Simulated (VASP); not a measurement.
# BaAs2Pd2: does spin-orbit coupling change the cell?

Does spin-orbit coupling change the relaxed cell of BaAs2Pd2? The starting structure is a computed structure from the Materials Project. The first relaxation on each setting starts from this cell expanded by 3 % in volume.

Main program and level: VASP 6.6.1; Kohn-Sham DFT with plane waves and PAW; PBEsol and PBEsol + spin-orbit coupling.

### Step 1. The starting structure

The structure is tetragonal, space group I4/mmm (No. 139). Conventional cell: a = 4.531 Å, b = 4.531 Å, c = 10.696 Å, α = 90.00°, β = 90.00°, γ = 90.00°. Ba has 10 As at 3.50 to 3.94 Å and 8 Pd at 3.50 Å nearest. Pd has 4 As at 2.59 Å and 4 Pd at 3.20 Å and 4 Ba at 3.50 Å nearest. As has 4 Pd at 2.59 Å and 1 As at 2.82 Å and 5 Ba at 3.50 to 3.94 Å nearest. Farther neighbours are not listed.

Structure file:

```
Ba Pd As
1.0
     0.00000   -4.53103    0.00000
    -4.53103    0.00000    0.00000
     2.26551   -2.26551   -5.34806
Ba Pd As
1 2 2
Direct
  0.00000 0.00000 0.00000
  0.75000 0.75000 0.50000
  0.25000 0.25000 0.50000
  0.36807 0.63193 0.26386
  0.63193 0.36807 0.73614
```

### Step 2. Relaxation without spin-orbit coupling

This run starts from the cell of an earlier relaxation, which isn't shown; the restart sets up the plane waves anew.

Contents of INCAR:

```
SYSTEM = BaAs2Pd2
PREC = Accurate
ENCUT = 450
EDIFF = 1E-06
NELM = 100
ISMEAR = 1
SIGMA = 0.15
LREAL = .FALSE.
ALGO = Normal
GGA = PS
NBANDS = 26
LASPH = .TRUE.
LORBIT = 11
LWAVE = .FALSE.
LCHARG = .FALSE.
KPAR = 8
IBRION = 2
NSW = 50
ISIF = 3
EDIFFG = -0.006
```

Contents of POSCAR:

```
BaAs2Pd2
1.0
    0.0000000000     -4.4435467894      0.0000000000
   -4.4435467894      0.0000000000      0.0000000000
    2.2217733948     -2.2217733948     -5.2355193475
Ba Pd As
1 2 2
Direct
    0.0000000000      0.0000000000      0.0000000000
    0.7500000000      0.7500000000      0.5000000000
    0.2500000000      0.2500000000      0.5000000000
    0.3711146471      0.6288853529      0.2577707057
    0.6288853529      0.3711146471      0.7422292943
```

Contents of KPOINTS:

```
Automatic mesh
0
Gamma
6 6 6
0 0 0
```

PAW data sets: Ba_sv, Pd and As (PBE family, release 64).

Command:

```bash
> mpirun -np 8 vasp_std
```

The program printed:

```text
[banner, memory and clock lines left out]
running    8 mpi-ranks, on    1 nodes
 distrk:  each k-point on    1 cores,    8 groups
 distr:  one band on    1 cores,    1 groups

 POSCAR found type information on POSCAR BaPdAs
 POSCAR found :  3 types and       5 ions
|                                                                             |
|           W    W    AA    RRRRR   N    N  II  N    N   GGGG   !!!           |
|           W    W   A  A   R    R  NN   N  II  NN   N  G    G  !!!           |
|           W    W  A    A  R    R  N N  N  II  N N  N  G       !!!           |
|           W WW W  AAAAAA  RRRRR   N  N N  II  N  N N  G  GGG   !            |
|           WW  WW  A    A  R   R   N   NN  II  N   NN  G    G                |
|           W    W  A    A  R    R  N    N  II  N    N   GGGG   !!!           |
|                                                                             |
|     For optimal performance we recommend to set                             |
|       NCORE = 2 up to number-of-cores-per-socket                            |
|     NCORE specifies how many cores store one orbital (NPAR=cpu/NCORE).      |
|     This setting can greatly improve the performance of VASP for DFT.       |
|     The default, NCORE=1 might be grossly inefficient on modern             |
|     multi-core architectures or massively parallel machines. Do your        |
|     Unfortunately you need to use the default for GW and RPA                |
|     calculations (for HF NCORE is supported but not extensively tested      |
|     yet).                                                                   |
|                                                                             |

|                                                                             |
|               ----> ADVICE to this user running VASP <----                  |
|                                                                             |
|     You enforced a specific xc type in the INCAR file but a different       |
|     [... a line on the potential file left out ...]
|     I HOPE YOU KNOW WHAT YOU ARE DOING!                                     |
|                                                                             |

 LDA part: xc-table for (Slater+PW92), standard interpolation
 POSCAR, INCAR and KPOINTS ok, starting setup
 FFT: planning ... GRIDC
 FFT: planning ... GRID_SOFT
 FFT: planning ... GRID
 WAVECAR not read
 entering main loop
       N       E                     dE             d eps       ncg     rms          rms(c)
DAV:   1     0.209405519236E+03    0.20941E+03   -0.17157E+04  1560   0.125E+03
DAV:   2    -0.173178234447E+02   -0.22672E+03   -0.22024E+03  1800   0.259E+02
DAV:   3    -0.286958296791E+02   -0.11378E+02   -0.11242E+02  2058   0.565E+01
DAV:   4    -0.289138019330E+02   -0.21797E+00   -0.21756E+00  2168   0.751E+00
DAV:   5    -0.289187919252E+02   -0.49900E-02   -0.49891E-02  2184   0.892E-01    0.118E+01
DAV:   6    -0.284013627458E+02    0.51743E+00   -0.70380E+00  1834   0.189E+01    0.642E+00
DAV:   7    -0.281347405908E+02    0.26662E+00   -0.13040E+00  1780   0.953E+00    0.388E+00
DAV:   8    -0.281170363985E+02    0.17704E-01   -0.16875E-01  1838   0.190E+00    0.743E-01
DAV:   9    -0.281062517161E+02    0.10785E-01   -0.40213E-02  1712   0.154E+00    0.207E-01
DAV:  10    -0.281063919240E+02   -0.14021E-03   -0.53945E-03  1862   0.341E-01    0.909E-02
DAV:  11    -0.281064056735E+02   -0.13749E-04   -0.16417E-04  1896   0.690E-02    0.315E-02
DAV:  12    -0.281063941883E+02    0.11485E-04   -0.60187E-05  1862   0.596E-02    0.430E-03
DAV:  13    -0.281063949149E+02   -0.72659E-06   -0.42567E-06  1752   0.151E-02
   1 F= -.28106395E+02 E0= -.28104730E+02  d E =-.281064E+02
 curvature:   0.00 expect dE= 0.000E+00 dE for cont linesearch  0.000E+00
 trial: gam= 0.00000 g(F)=  0.118E-07 g(S)=  0.544E-05 ort = 0.000E+00 (trialstep = 0.100E+01)
 search vector abs. value=  0.545E-05
 reached required accuracy - stopping structural energy minimisation
```

Wall time 17 s (8 MPI ranks of AMD EPYC 7R43, shared host); peak memory 1.8 GiB; 2.1 min of CPU time.

The logs omit lines about the potential files and the build; timing stands in the text.

Parts of OUTCAR (step 2):

```text
ion  position               nearest neighbor table
   1  0.000  0.000  0.000-   4 3.42   5 3.42   5 3.42   4 3.42   5 3.42   4 3.42   4 3.42   5 3.42
                             3 3.43   2 3.43   3 3.43   2 3.43   3 3.43   2 3.43   3 3.43   2 3.43
   2  0.750  0.750  0.500-   4 2.56   5 2.56   4 2.56   5 2.56   3 3.14   3 3.14   3 3.14   3 3.14
                             1 3.43   1 3.43   1 3.43   1 3.43
   3  0.250  0.250  0.500-   4 2.56   5 2.56   4 2.56   5 2.56   2 3.14   2 3.14   2 3.14   2 3.14
                             1 3.43   1 3.43   1 3.43   1 3.43
   4  0.371  0.629  0.258-   3 2.56   2 2.56   3 2.56   2 2.56   5 2.70   1 3.42   1 3.42   1 3.42
                             1 3.42
   5  0.629  0.371  0.742-   3 2.56   2 2.56   3 2.56   2 2.56   4 2.70   1 3.42   1 3.42   1 3.42
                             1 3.42

  LATTYP: Found a body centered tetragonal cell.
 ALAT       =     4.4435467894
 C/A-ratio  =     2.3564596461

 Subroutine GETGRP returns: Found 16 space group operations
 (whereof 16 operations were pure point group operations)

The static configuration has the point symmetry D_4h.

 Found     30 irreducible k-points:

   k-points           NKPTS =     30   k-points in BZ     NKDIM =     30   number of bands    NBANDS=     26

   dimension x,y,z NGX =    32 NGY =   32 NGZ =   42
   dimension x,y,z NGXF=    64 NGYF=   64 NGZF=   84

   ENCUT  =  450.0 eV  33.07 Ry    5.75 a.u.   7.69  7.69 10.56*2*pi/ulx,y,z

   NELECT =      40.0000    total number of electrons

 k-points in reciprocal lattice and weights: Automatic mesh
   0.00000000  0.00000000  0.00000000       0.005
   0.16666667  0.00000000  0.00000000       0.037
   0.33333333  0.00000000 -0.00000000       0.037
   0.50000000  0.00000000 -0.00000000       0.019
   0.16666667  0.16666667  0.00000000       0.019
   0.33333333  0.16666667 -0.00000000       0.074
   0.50000000  0.16666667  0.00000000       0.074
  -0.33333333  0.16666667  0.00000000       0.074
  -0.16666667  0.16666667  0.00000000       0.037
[...]
-0.16666667  0.16666667  0.33333333       0.019
   0.00000000  0.00000000  0.50000000       0.005

 average (electrostatic) potential at core
       1 -32.8116       2 -74.2368       3 -74.2368       4 -48.4364       5 -48.4364

 E-fermi :   6.2112

 k-point     1 :       0.0000    0.0000    0.0000
  band No.  band energies     occupation
    ...
     15       4.0534      2.00000
     16       4.0594      2.00000
     17       4.6721      2.00000
     18       4.6721      2.00000
     19       4.9107      2.00000
     20       6.6971     -0.00005
     21       7.0228     -0.00000
     22       7.0228     -0.00000
     23       8.8659     -0.00000
     24       9.7954      0.00000
    ...

 k-point     2 :       0.1667    0.0000    0.0000
  band No.  band energies     occupation
    ...
     16       4.0581      2.00000
     17       4.1923      2.00000
     18       4.3327      2.00000
     19       5.4982      2.00000
     20       6.0744      2.02694
     21       6.7795     -0.00000
     22       7.7820     -0.00000
     23       9.3359      0.00000
     24       9.9976      0.00000
     25      10.5797      0.00000
    ...

 k-point     3 :       0.3333    0.0000   -0.0000
  band No.  band energies     occupation
    ...
     16       3.6921      2.00000
     17       3.7227      2.00000
     18       4.2859      2.00000
     19       5.8295      2.00189
     20       6.0579      2.05447
     21       6.9563     -0.00000
     22       8.4921     -0.00000
     23       8.9885     -0.00000
     24       9.1195     -0.00000
     25      10.5822      0.00000
    ...

  Total        0.0103756      0.0103756     -0.0186754      0.0000000     -0.0000000      0.0000000
  in kB        0.1608066      0.1608066     -0.2894420      0.0000000     -0.0000000      0.0000000
  external PRESSURE =       0.0107237 kB  Pullay stress =       0.0000000 kB

  energy-cutoff  :      450.00
  volume of cell :      103.38
      direct lattice vectors                 reciprocal lattice vectors
     0.000000000 -4.443546789  0.000000000     0.000000000 -0.225045453  0.095501509
    -4.443546789  0.000000000  0.000000000    -0.225045453  0.000000000 -0.095501509
     2.221773395 -2.221773395 -5.235519348     0.000000000  0.000000000 -0.191003019

 POSITION                                       TOTAL-FORCE (eV/Angst)
 -----------------------------------------------------------------------------------
      0.00000      0.00000      0.00000         0.000000     -0.000000      0.000000
     -2.22177     -4.44355     -2.61776        -0.000000     -0.000000      0.000000
      0.00000     -2.22177     -2.61776        -0.000000      0.000000      0.000000
     -2.22177     -2.22177     -1.34956        -0.000000      0.000000      0.000349
      0.00000     -4.44355     -3.88596         0.000000     -0.000000     -0.000349
 -----------------------------------------------------------------------------------
    total drift:                                0.000000      0.000000      0.000000

  FREE ENERGIE OF THE ION-ELECTRON SYSTEM (eV)
  ---------------------------------------------------
  free  energy   TOTEN  =       -28.1063949149 eV

  energy  without entropy=      -28.1013996549  energy(sigma->0) =      -28.10472983

 reached required accuracy - stopping structural energy minimisation

 total charge
# of ion       s       p       d       tot
------------------------------------------
    1        2.011   5.588   0.400   7.999
    2        0.447   0.459   8.609   9.515
    3        0.447   0.459   8.609   9.515
    4        1.232   1.432   0.064   2.728
    5        1.232   1.432   0.064   2.728
--------------------------------------------------
tot          5.369   9.370  17.747  32.486

[... 3 further parts left out ...]
```

CONTCAR:

```
BaAs2Pd2
   1.00000000000000
     0.0000000000000000   -4.4435467894000000    0.0000000000000000
    -4.4435467894000000    0.0000000000000000    0.0000000000000000
     2.2217733948000000   -2.2217733948000000   -5.2355193475000004
  Ba              Pd              As
     1     2     2
Direct
     0.0000000000000000    0.0000000000000000    0.0000000000000000
     0.7500000000000000    0.7500000000000000    0.5000000000000000
     0.2500000000000000    0.2500000000000000    0.5000000000000000
     0.3711146471000006    0.6288853528999994    0.2577707056999969
     0.6288853528999994    0.3711146471000006    0.7422292943000031
```

The run shows no gap at this level; if that holds and bands cross the Fermi level widely, this k-mesh is coarse for it. The PAW data sets were made with PBE, which is usual practice but a small mismatch for other functionals. The run keeps the 16 symmetry operations of its start, so it cannot find a distortion of lower symmetry.

Without spin-orbit coupling the relaxed cell holds 20.675 Å³ an atom, with a = 4.444 Å and c = 10.471 Å.

### Step 3. Relaxation with spin-orbit coupling

Against step 2 the input has LNONCOLLINEAR = .TRUE., MAGMOM = 0 0 0 0 0 0 0 0 0 0 0 0 0 0 0, GGA_COMPAT = .FALSE. and LSORBIT = .TRUE. (also changed: NBANDS and LMAXMIX). This run starts from the cell of an earlier relaxation, which isn't shown; the restart sets up the plane waves anew.

Edit INCAR of step 2 so:

```diff
@@ -10,4 +10,9 @@
 GGA = PS
-NBANDS = 26
+LNONCOLLINEAR = .TRUE.
+MAGMOM = 0 0 0 0 0 0 0 0 0 0 0 0 0 0 0
+NBANDS = 52
+GGA_COMPAT = .FALSE.
 LASPH = .TRUE.
+LSORBIT = .TRUE.
+LMAXMIX = 4
 LORBIT = 11
```

Contents of POSCAR:

```
BaAs2Pd2
1.0
    0.0000000000     -4.4424351130      0.0000000000
   -4.4424351130      0.0000000000      0.0000000000
    2.2212175565     -2.2212175565     -5.2395365248
Ba Pd As
1 2 2
Direct
    0.0000000000      0.0000000000      0.0000000000
    0.7500000000      0.7500000000      0.5000000000
    0.2500000000      0.2500000000      0.5000000000
    0.3710282881      0.6289717119      0.2579434238
    0.6289717119      0.3710282881      0.7420565762
```

KPOINTS is that of step 2.

Command:

```bash
> mpirun -np 8 vasp_ncl
```

The program printed:

```text
[banner, memory and clock lines left out]
running    8 mpi-ranks, on    1 nodes
[...]
[... a notice as in an earlier step ...]

 [... a notice as in an earlier step ...]

 LDA part: xc-table for (Slater+PW92), standard interpolation
 POSCAR, INCAR and KPOINTS ok, starting setup
[...]
entering main loop
       N       E                     dE             d eps       ncg     rms          rms(c)
DAV:   1     0.223600376204E+03    0.22360E+03   -0.16873E+04  3120   0.125E+03
DAV:   2    -0.143203149250E+02   -0.23792E+03   -0.22523E+03  3732   0.271E+02
DAV:   3    -0.288105251032E+02   -0.14490E+02   -0.14136E+02  3900   0.630E+01
DAV:   4    -0.292134141906E+02   -0.40289E+00   -0.40089E+00  4264   0.949E+00
[...]
DAV:  12    -0.283957251382E+02   -0.14470E-05   -0.30605E-05  3680   0.305E-02    0.195E-02
DAV:  13    -0.283957236987E+02    0.14394E-05   -0.19092E-05  3564   0.327E-02    0.468E-03
DAV:  14    -0.283957239098E+02   -0.21103E-06   -0.18803E-06  3184   0.916E-03
   1 F= -.28395724E+02 E0= -.28393952E+02  d E =-.283957E+02  mag=    -0.0000    -0.0000     0.0000
[...]
reached required accuracy - stopping structural energy minimisation
```

Elapsed: 82 s, on 8 MPI ranks; peak memory 3.9 GiB.

OUTCAR, selected parts (step 3):

```text
  Total       -0.0085341     -0.0085341     -0.0249256      0.0000000     -0.0000000      0.0000000
  in kB       -0.1322316     -0.1322316     -0.3862082      0.0000000     -0.0000000      0.0000000
  external PRESSURE =      -0.2168905 kB  Pullay stress =       0.0000000 kB

 POSITION                                       TOTAL-FORCE (eV/Angst)
 -----------------------------------------------------------------------------------
      0.00000      0.00000      0.00000         0.000000     -0.000000      0.000000
     -2.22122     -4.44244     -2.61977         0.000000     -0.000000      0.000000
      0.00000     -2.22122     -2.61977        -0.000000      0.000000      0.000000
     -2.22122     -2.22122     -1.35150        -0.000000      0.000000      0.000758
      0.00000     -4.44244     -3.88803         0.000000     -0.000000     -0.000758
 -----------------------------------------------------------------------------------
    total drift:                                0.000000      0.000000      0.000000

  FREE ENERGIE OF THE ION-ELECTRON SYSTEM (eV)
  ---------------------------------------------------
  free  energy   TOTEN  =       -28.3957239098 eV

  energy  without entropy=      -28.3904069255  energy(sigma->0) =      -28.39395158

 magnetization (x)
# of ion       s       p       d       tot
------------------------------------------
    1        0.000   0.000   0.000   0.000
    2        0.000   0.000  -0.000  -0.000
    3        0.000   0.000  -0.000  -0.000
    4        0.000   0.000   0.000   0.000
    5        0.000   0.000   0.000   0.000
--------------------------------------------------
tot          0.000   0.000  -0.000  -0.000

 magnetization (y)
# of ion       s       p       d       tot
------------------------------------------
    1        0.000   0.000   0.000   0.000
    2        0.000   0.000   0.000   0.000
    3        0.000   0.000   0.000   0.000
    4        0.000   0.000   0.000   0.000
    5        0.000   0.000   0.000   0.000
--------------------------------------------------
tot          0.000   0.000   0.000   0.000

 magnetization (z)
# of ion       s       p       d       tot
------------------------------------------
    1        0.000   0.000   0.000   0.000
    2        0.000   0.000   0.000   0.000
    3        0.000   0.000   0.000   0.000
    4        0.000   0.000   0.000   0.000
    5        0.000   0.000   0.000   0.000
--------------------------------------------------
tot          0.000   0.000   0.000   0.000

[... 1 part as in an earlier step ...]

[... 3 further parts left out ...]
[key lines of the parts left out:]
E-fermi :   6.2145
```

With spin-orbit coupling the relaxed cell holds 20.681 Å³ an atom, with a = 4.442 Å and c = 10.479 Å.

### Step 4. All runs side by side

| run | volume (Å³/atom) | a (Å) | c (Å) | pressure left (GPa) | core minutes |
| --- | --- | --- | --- | --- | --- |
| without spin-orbit coupling | 20.675 | 4.4435 | 10.471 | 0.001 | 19.8 |
| with spin-orbit coupling | 20.681 | 4.4424 | 10.4791 | -0.022 | 83.5 |

Core minutes are wall time times ranks, summed over the relaxations behind a row (those for a bulk modulus apart), on shared hosts.

### Step 5. Results

| Quantity | Value |
| --- | --- |
| volume without spin-orbit coupling | 20.675 Å³/atom |
| volume with spin-orbit coupling | 20.681 Å³/atom |

The run with spin-orbit coupling gives a volume +0.03 % from the one without (a -0.03 % and c +0.08 %). The relaxations stop with 0.001 and -0.022 GPa left; at a bulk modulus of 50 GPa, to name a scale, that difference alone shifts the volume by 0.05 %. The change found is no larger, so no effect on the volume is resolved. The k mesh isn't tested here. GGA_COMPAT also differs between the two, which alone can make a change this small. Further runs on this material are not shown.

[Lines on the potential files, build, host, timing and source positions are cut from VASP's logs without a mark.]

[Logs are printed without paths, hosts, clocks, repeated set-up lines and the standing remarks that a program may print on its own settings, such as how far it seeks lower states.]

[Hosts, paths, dates, database ids (printed as entryN), source tags and the programs' standing remarks are cut or masked in the printed files.]
